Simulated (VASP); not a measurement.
Given:

```xyz
2
Lattice="0.0000 2.7207 2.7207 2.7207 0.0000 2.7207 2.7207 2.7207 0.0000" Properties=species:S:1:pos:R:3 pbc="T T T"
Li     0.0000     0.0000     0.0000
Br     2.7207     2.7207     2.7207
```

The numbers are results of SCAN meta-GGA, VASP's PBE PAW potentials (set 64) (plane waves; VASP 6.6.1), not measurements. Run with 520 eV cut-off, 9×9×9 Γ-centred mesh, tetrahedra with Blöchl corrections, potentials Li_sv Br.

### Question
Give the energies of bands 3 to 8 at the high-symmetry points, in eV from the valence-band maximum.

### Answer

```tsv
band	Γ	X	U	L	W
3	0.00	-3.06	-2.64	-3.03	-2.27
4	0.00	-1.22	-1.95	-0.29	-2.27
5	0.00	-1.22	-0.92	-0.29	-1.20
6	6.02	7.13	7.46	6.41	8.99
7	11.28	7.70	9.58	8.90	9.53
8	11.28	12.95	11.32	8.90	10.31
```

The gap is indirect, 6.02 eV, from the valence maximum at K-Γ at 0.78 to the conduction minimum at Γ.

Measured: gap 7.60 eV (computed value off by -1.58 eV), as given by Abedi et al., (2022), arXiv:2211.14644.

The compound is LiBr in the rock salt structure. It was relaxed first.
